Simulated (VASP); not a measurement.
# Li3ClO (Pmm2) in VASP: further runs

Runs on Li3ClO. Level: PBEsol. Tasks: single point.

Program: VASP 6.6.1. These are calculated values, not measurements. Logs are shortened: lines on timing, memory, paths and dates and some standing lists are left out, and cuts for length are marked.

**1. The cell of the first run**

It takes space group Pmm2 (No. 25, orthorhombic). The conventional cell has a = 3.908 Å, b = 3.908 Å, c = 3.908 Å, α = 90.00°, β = 90.00°, γ = 90.00°. Within 2.6 Å of Li (site symmetry mm2) lie 2 O at 1.95 Å. Li (site symmetry mm2) has 2 O at 1.95 Å and 8 Li at 2.63 to 2.91 Å and 4 Cl at 2.76 Å within 3.0 Å. Li (site symmetry mm2) has 2 O at 1.96 Å and 8 Li at 2.63 to 2.91 Å and 4 Cl at 2.63 to 2.91 Å within 3.0 Å. Cl (site symmetry mm2) has 12 Li at 2.63 to 2.91 Å and 8 O at 3.38 Å within 3.5 Å. O (site symmetry mm2) has 6 Li at 1.95 to 1.96 Å within 2.6 Å.

**2. Single point, PBEsol**

INCAR

```
  PREC = Accurate
  ENCUT = 750
  EDIFF = 1E-6
  ISMEAR = 0
  SIGMA = 0.01
  LREAL = F
  LASPH = T
  NELM = 120
  ALGO = Normal
  ISIF = 2
  LWAVE = F
  LCHARG = F
  GGA = PS
  NBANDS = 19
  GGA_COMPAT = F
```

KPOINTS

```
Automatic mesh
0
Gamma
  6 6 6
```

POSCAR

```
Li3ClO
1.0
    3.9083370000      0.0000000000      0.0000000000
    0.0000000000      3.9083370000      0.0000000000
    0.0000000000      0.0000000000      3.9083370000
Li Cl O
3 1 1
Direct
    0.0000000000      0.5000000000      0.5000000000
    0.5000000000      0.0000000000      0.5000000000
    0.5000000000      0.4488273401      0.0000000000
    0.0000000000      0.0000000000      0.0000000000
    0.5000000000      0.5000000000      0.5000000000
```

Potentials or basis: VASP PAW PBE potentials, release 64 (Li_sv, Cl, O).

Started as:

```bash
$ cat potpaw_PBE.64/Li_sv/POTCAR potpaw_PBE.64/Cl/POTCAR potpaw_PBE.64/O/POTCAR > POTCAR
$ mpirun -np 1 vasp_std > vasp.out
```

OUTCAR:

```text
PREC = Accurate
   ENCUT = 750
   EDIFF = 1E-6
   ISMEAR = 0
   LREAL = F
   LASPH = T
   NELM = 120
   ISIF = 2
   GGA = PS

 ion  position               nearest neighbor table
   1  0.000  0.500  0.500-   5 1.95   5 1.95
   2  0.500  0.000  0.500-   5 1.95   5 1.95
   3  0.500  0.449  0.000-   5 1.96   5 1.96   4 2.63   4 2.63
   4  0.000  0.000  0.000-   3 2.63   3 2.63
   5  0.500  0.500  0.500-   1 1.95   2 1.95   2 1.95   1 1.95   3 1.96   3 1.96

  LATTYP: Found a simple cubic cell.
 ALAT       =     3.9083370000

  Lattice vectors:

 A1 = (   3.9083370000,   0.0000000000,   0.0000000000)
 A2 = (   0.0000000000,   3.9083370000,   0.0000000000)
 A3 = (   0.0000000000,   0.0000000000,   3.9083370000)

Analysis of symmetry for initial positions (statically):
=====================================================================
 Subroutine PRICEL returns:
 Original cell was already a primitive cell.

 Routine SETGRP: Setting up the symmetry group for a
 simple cubic supercell.

 Subroutine GETGRP returns: Found  4 space group operations
 (whereof  4 operations were pure point group operations)
 out of a pool of 48 trial point group operations.

The static configuration has the point symmetry C_2v.

Analysis of symmetry for dynamics (positions and initial velocities):
=====================================================================
 Subroutine PRICEL returns:
 Original cell was already a primitive cell.

 Routine SETGRP: Setting up the symmetry group for a
 simple cubic supercell.

 Subroutine GETGRP returns: Found  4 space group operations
 (whereof  4 operations were pure point group operations)
 out of a pool of 48 trial point group operations.

The dynamic configuration has the point symmetry C_2v.

 Subroutine INISYM returns: Found  4 space group operations
 (whereof  4 operations are pure point group operations),
 and found     1 'primitive' translations

----------------------------------------------------------------------------------------

                                     Primitive cell

  volume of cell :      59.7002

  direct lattice vectors                    reciprocal lattice vectors
     3.908337000  0.000000000  0.000000000     0.255863299  0.000000000  0.000000000
     0.000000000  3.908337000  0.000000000     0.000000000  0.255863299  0.000000000
     0.000000000  0.000000000  3.908337000     0.000000000  0.000000000  0.255863299

  length of vectors
     3.908337000  3.908337000  3.908337000     0.255863299  0.255863299  0.255863299

  position of ions in fractional coordinates (direct lattice)
     0.000000000  0.500000000  0.500000000
     0.500000000  0.000000000  0.500000000
     0.500000000  0.448827340  0.000000000
     0.000000000  0.000000000  0.000000000
     0.500000000  0.500000000  0.500000000

  ion indices of the primitive-cell ions
   primitive index   ion index
                 1           1
                 2           2
                 3           3
                 4           4
                 5           5

----------------------------------------------------------------------------------------

 KPOINTS: Automatic mesh

Automatic generation of k-mesh.
 Grid dimensions read from file:
 generate k-points for:    6    6    6

 Generating k-lattice:

  Cartesian coordinates                     Fractional coordinates (reciprocal lattice)
     0.042643883  0.000000000  0.000000000     0.166666667  0.000000000  0.000000000
     0.000000000  0.042643883  0.000000000     0.000000000  0.166666667  0.000000000
     0.000000000  0.000000000  0.042643883     0.000000000  0.000000000  0.166666667

  Length of vectors
     0.042643883  0.042643883  0.042643883

  Shift w.r.t. Gamma in fractional coordinates (k-lattice)
     0.000000000  0.000000000  0.000000000

 Subroutine IBZKPT returns following result:
 ===========================================

 Found     64 irreducible k-points:

 Following reciprocal coordinates:
            Coordinates               Weight
  0.000000  0.000000  0.000000      1.000000
  0.166667  0.000000  0.000000      2.000000
  0.000000  0.166667  0.000000      2.000000
  0.000000  0.000000  0.166667      2.000000
  0.333333  0.000000  0.000000      2.000000
  0.000000  0.333333  0.000000      2.000000
[... 16 lines left out ...]
 -0.166667  0.500000  0.000000      2.000000
  0.500000  0.000000  0.166667      2.000000
 [... further k-points ...]
   k-points           NKPTS =     64   k-points in BZ     NKDIM =     64   number of bands    NBANDS=     19
   number of dos      NEDOS =    301   number of ions     NIONS =      5
   total plane-waves  NPLWV =  46656
   dimension x,y,z NGX =    36 NGY =   36 NGZ =   36
   dimension x,y,z NGXF=    72 NGYF=   72 NGZF=   72
   ions per type =               3   1   1
   NGX,Y,Z   is equivalent  to a cutoff of  15.31, 15.31, 15.31 a.u.
   NGXF,Y,Z  is equivalent  to a cutoff of  30.63, 30.63, 30.63 a.u.
 SYSTEM =  unknown system
   PREC   = accura    normal or accurate (medium, high low for compatibility)
   ISTART =      0    job   : 0-new  1-cont  2-samecut
   ICHARG =      2    charge: 1-file 2-atom 10-const
   ISPIN  =      1    spin polarized calculation?
   LNONCOLLINEAR =      F non collinear calculations
   LSORBIT =      F    spin-orbit coupling
   LASPH  =      T    aspherical Exc in radial PAW
   ENCUT  =  750.0 eV  55.12 Ry    7.42 a.u.   8.73  8.73  8.73*2*pi/ulx,y,z
   NELM   =    120;   NELMIN=  2; NELMDL= -5     # of ELM steps
   EDIFF  = 0.1E-05   stopping-criterion for ELM
   LREAL  =      F    real-space projection
   EDIFFG = 0.1E-04   stopping-criterion for IOM
   NSW    =      0    number of steps for IOM
   IBRION =     -1    ionic relax: 0-MD 1-quasi-New 2-CG
   NFREE  =      0    steps in history (QN), initial steepest desc. (CG)
   ISIF   =      2    stress and relaxation
   ISYM   =      2    0-nonsym 1-usesym 2-fastsym
   POTIM  = 0.5000    time-step for ionic-motion
   TEBEG  =    0.0;   TEEND  =   0.0 temperature during run
   PSTRESS=    0.0 pullay stress
   NELECT =      22.0000    total number of electrons
   NUPDOWN=      -1.0000    fix difference up-down
   EMIN   =  10.00;   EMAX   =-10.00  energy-range for DOS
   EFERMI =   0.00;   METHOD = LEGACY
   ISMEAR =     0;   SIGMA  =   0.01  broadening in eV -4-tet -1-fermi 0-gaus
   EFERMI_NEDOS =   21; number of points for ismear=-14 and -15
   IALGO  =     38    algorithm
   IMIX   =      4    mixing-type and parameters
     AMIX     =   0.40;   BMIX     =  1.00
     AMIX_MAG =   1.60;   BMIX_MAG =  1.00
  volume/ion in A,a.u.               =      11.94        80.58
  Fermi-wavevector in a.u.,A,eV,Ry     =   1.173700  2.217971 18.742996  1.377571
  Thomas-Fermi vector in A             =   2.310109
   LORBIT       =      0    0 simple, 1 ext, 2 COOP (PROOUT), +10 PAW based schemes
   GGA     = PS    functional components
   LHFCALC =     F    Hartree Fock is set to
   AEXX    =    0.0000 exact exchange contribution
   IVDW    =     0    specifies the selected vdW correction
   LEPSILON=     F    determine dielectric tensor
   LRPA    =     F    only Hartree local field effects (RPA)
 non-spin polarized calculation
 Gauss-broadening in eV      SIGMA  =   0.01
  energy-cutoff  :      750.00
  volume of cell :       59.70
 maximum number of plane-waves:      2803
   NGX = 17   NGY = 17   NGZ = 17

 number of electron      22.0000007 magnetization

 Free energy of the ion-electron system (eV)
  ---------------------------------------------------
  ext. energy  EPLUGINS =         0.00000000
  ---------------------------------------------------
  free energy    TOTEN  =       -22.27714728 eV

  energy without entropy =      -22.27714728  energy(sigma->0) =      -22.27714728

 E-fermi :   1.7289     XC(G=0):  -9.2670

 val. band max:        1.6274437223   @ k =   0.5000   0.5000   0.0000
 cond. band min:       6.2298889014   @ k =   0.0000   0.0000   0.0000
 fundamental gap:      4.6024451791
 Fermi energy:         1.7289294771

 k-point     1 :       0.0000    0.0000    0.0000
  band No.  band energies     occupation
      1     -41.2244      2.00000
      2     -41.1590      2.00000
      3     -41.1377      2.00000
      4     -13.4110      2.00000
      5     -12.5456      2.00000
      6      -1.3840      2.00000
[... 11 lines left out ...]
     18      13.6873      0.00000
     19      13.6917      0.00000

 k-point     2 :       0.1667    0.0000    0.0000
  band No.  band energies     occupation
      1     -41.2212      2.00000
      2     -41.1589      2.00000
      3     -41.1406      2.00000
      4     -13.3601      2.00000
      5     -12.6032      2.00000
      6      -1.5157      2.00000
[... 11 lines left out ...]
     18      13.2077      0.00000
     19      13.2442      0.00000

 k-point     3 :       0.0000    0.1667    0.0000
  band No.  band energies     occupation
      1     -41.2203      2.00000
      2     -41.1620      2.00000
      3     -41.1385      2.00000
      4     -13.3600      2.00000
      5     -12.6030      2.00000
      6      -1.4793      2.00000
[... 11 lines left out ...]
     18      13.1437      0.00000
     19      13.2066      0.00000

 k-point     4 :       0.0000    0.0000    0.1667
  band No.  band energies     occupation
      1     -41.2198      2.00000
      2     -41.1626      2.00000
      3     -41.1384      2.00000
      4     -13.3592      2.00000
      5     -12.6022      2.00000
      6      -1.4996      2.00000
[... 407 lines left out ...]
     18      13.1621      0.00000
     19      15.5010      0.00000

 k-point    23 :      -0.1667    0.5000    0.0000
  band No.  band energies     occupation
      1     -41.2003      2.00000
      2     -41.1765      2.00000
      3     -41.1422      2.00000
      4     -13.1302      2.00000
      5     -12.8356      2.00000
      6      -2.0349      2.00000
[... 11 lines left out ...]
     18      13.1709      0.00000
     19      15.2354      0.00000

 k-point    24 :       0.5000    0.0000    0.1667
  band No.  band energies     occupation
      1     -41.2060      2.00000
      2     -41.1619      2.00000
      3     -41.1510      2.00000
      4     -13.1285      2.00000
      5     -12.8363      2.00000
      6      -2.0601      2.00000
[... 11 lines left out ...]
     18      13.2142      0.00000
     19      15.3000      0.00000

 [... further k-points ...]
[... 5 lines left out ...]
  --------------------------------------------------------------------------------------
  -------------------------------------------------------------------------------------
  Total       -1.0236079     -0.9825720     -0.9995211      0.0000000      0.0000000      0.0000000
  in kB      -27.4706030    -26.3693225    -26.8241838      0.0000000      0.0000000      0.0000000
  external PRESSURE =     -26.8880364 kB  Pullay stress =       0.0000000 kB

 VOLUME and BASIS-vectors are now :
 -----------------------------------------------------------------------------
  energy-cutoff  :      750.00
  volume of cell :       59.70
      direct lattice vectors                 reciprocal lattice vectors
     3.908337000  0.000000000  0.000000000     0.255863299  0.000000000  0.000000000
     0.000000000  3.908337000  0.000000000     0.000000000  0.255863299  0.000000000
     0.000000000  0.000000000  3.908337000     0.000000000  0.000000000  0.255863299

 POSITION                                       TOTAL-FORCE (eV/Angst)
 -----------------------------------------------------------------------------------
      0.00000      1.95417      1.95417         0.000000      0.055657      0.000000
      1.95417      0.00000      1.95417         0.000000     -0.218349      0.000000
      1.95417      1.75417      0.00000         0.000000      0.315455      0.000000
      0.00000      0.00000      0.00000         0.000000      0.054856      0.000000
      1.95417      1.95417      1.95417         0.000000     -0.207619      0.000000
 -----------------------------------------------------------------------------------
    total drift:                                0.000000      0.000020     -0.000002

  FREE ENERGIE OF THE ION-ELECTRON SYSTEM (eV)
  ---------------------------------------------------
  free  energy   TOTEN  =       -22.2771472784 eV

  energy  without entropy=      -22.2771472784  energy(sigma->0) =      -22.27714728
```

Wall time 1.7 min (1 thread of Intel Xeon 8259CL, shared host); peak memory 0.27 GiB.

What came out:

* Free energy: -22.2771 eV
* Pressure: -2.7 GPa
* Largest force: 0.315 eV/Å
* Band gap on the k mesh: 4.60 eV (least direct gap 4.69 eV)

Forces on the atoms (eV/Å):
```
Li   0.000  0.056  0.000
Li   0.000 -0.218  0.000
Li   0.000  0.315  0.000
Cl   0.000  0.055  0.000
O    0.000 -0.208  0.000
```

Stress tensor (GPa, compression positive):
```
-2.75  0.00  0.00
 0.00 -2.64  0.00
 0.00  0.00 -2.68
```

Levels at points of the mesh, in eV from the valence-band top:
| k point | band 9 | band 10 | band 11 | band 12 | band 13 | band 14 |
| --- | --- | --- | --- | --- | --- | --- |
| (0.00, 0.00, 0.00) | -0.51 | -0.51 | -0.48 | 4.60 | 6.82 | 6.91 |
| (0.50, 0.00, 0.00) | -1.07 | -1.04 | -0.98 | 6.35 | 6.44 | 8.75 |
| (0.00, 0.50, 0.00) | -1.07 | -1.04 | -0.98 | 6.33 | 6.39 | 8.88 |
| (0.00, 0.00, 0.50) | -1.09 | -1.07 | -0.99 | 6.31 | 6.38 | 8.82 |
| (0.50, 0.50, 0.00) | -0.84 | -0.01 | 0.00 | 4.69 | 6.68 | 7.76 |
| (0.00, 0.50, 0.50) | -0.87 | -0.02 | -0.01 | 4.72 | 6.67 | 7.81 |
| (0.50, 0.00, 0.50) | -0.89 | -0.03 | 0.00 | 4.76 | 6.63 | 7.83 |
| (0.50, 0.50, 0.50) | -0.73 | -0.72 | -0.71 | 8.53 | 8.55 | 8.62 |

Caveat: the PAW data sets were made with another functional, which shifts forces and pressure a little.

**3. Single point, PBEsol**

INCAR

```
PREC = Accurate
ENCUT = 750
EDIFF = 1E-6
ISMEAR = 0
SIGMA = 0.01
LREAL = F
LASPH = T
NELM = 120
ALGO = Normal
ISIF = 2
LWAVE = F
LCHARG = F
GGA = PS
NBANDS = 19
GGA_COMPAT = F
```

KPOINTS is that of step 2.

POSCAR, as its differences from that of step 2:

```diff
@@ -10,3 +10,3 @@
     0.5000000000      0.0000000000      0.5000000000
-    0.5000000000      0.4488273401      0.0000000000
+    0.5000000000      0.5511726599      0.0000000000
     0.0000000000      0.0000000000      0.0000000000
```

Potentials or basis: VASP PAW PBE potentials, release 64 (Li_sv, Cl, O).

Started as:

```bash
$ cat potpaw_PBE.64/Li_sv/POTCAR potpaw_PBE.64/Cl/POTCAR potpaw_PBE.64/O/POTCAR > POTCAR
$ mpirun -np 1 vasp_std > vasp.out
```

Run time: 95 s. Hardware: 1 thread of Intel Xeon 8259CL, shared host; peak memory 0.27 GiB.

Results (log left out):

```yaml
Free_energy: -22.2771 eV
Pressure: -2.7 GPa
Largest_force: 0.315 eV/Å
Band_gap_on_the_k_mesh: 4.60 eV (least direct gap 4.69 eV)
```

Forces on the atoms (eV/Å):
```
Li   0.000 -0.056  0.000
Li   0.000  0.218  0.000
Li   0.000 -0.315  0.000
Cl   0.000 -0.055  0.000
O    0.000  0.208  0.000
```

Stress tensor (GPa, compression positive):
```
-2.75  0.00  0.00
 0.00 -2.64  0.00
 0.00  0.00 -2.68
```

Levels at points of the mesh, in eV from the valence-band top:
```tsv
k point	band 9	band 10	band 11	band 12	band 13	band 14
(0.00, 0.00, 0.00)	-0.51	-0.51	-0.48	4.60	6.82	6.91
(0.50, 0.00, 0.00)	-1.07	-1.04	-0.98	6.35	6.44	8.75
(0.00, 0.50, 0.00)	-1.07	-1.04	-0.98	6.33	6.39	8.88
(0.00, 0.00, 0.50)	-1.09	-1.07	-0.99	6.31	6.38	8.82
(0.50, 0.50, 0.00)	-0.84	-0.01	0.00	4.69	6.68	7.76
(0.00, 0.50, 0.50)	-0.87	-0.02	-0.01	4.72	6.67	7.81
(0.50, 0.00, 0.50)	-0.89	-0.03	0.00	4.76	6.63	7.83
(0.50, 0.50, 0.50)	-0.73	-0.72	-0.71	8.53	8.55	8.62
```

Caveat: the PAW data sets were made with another functional, which shifts forces and pressure a little. A k mesh can miss the band edges.
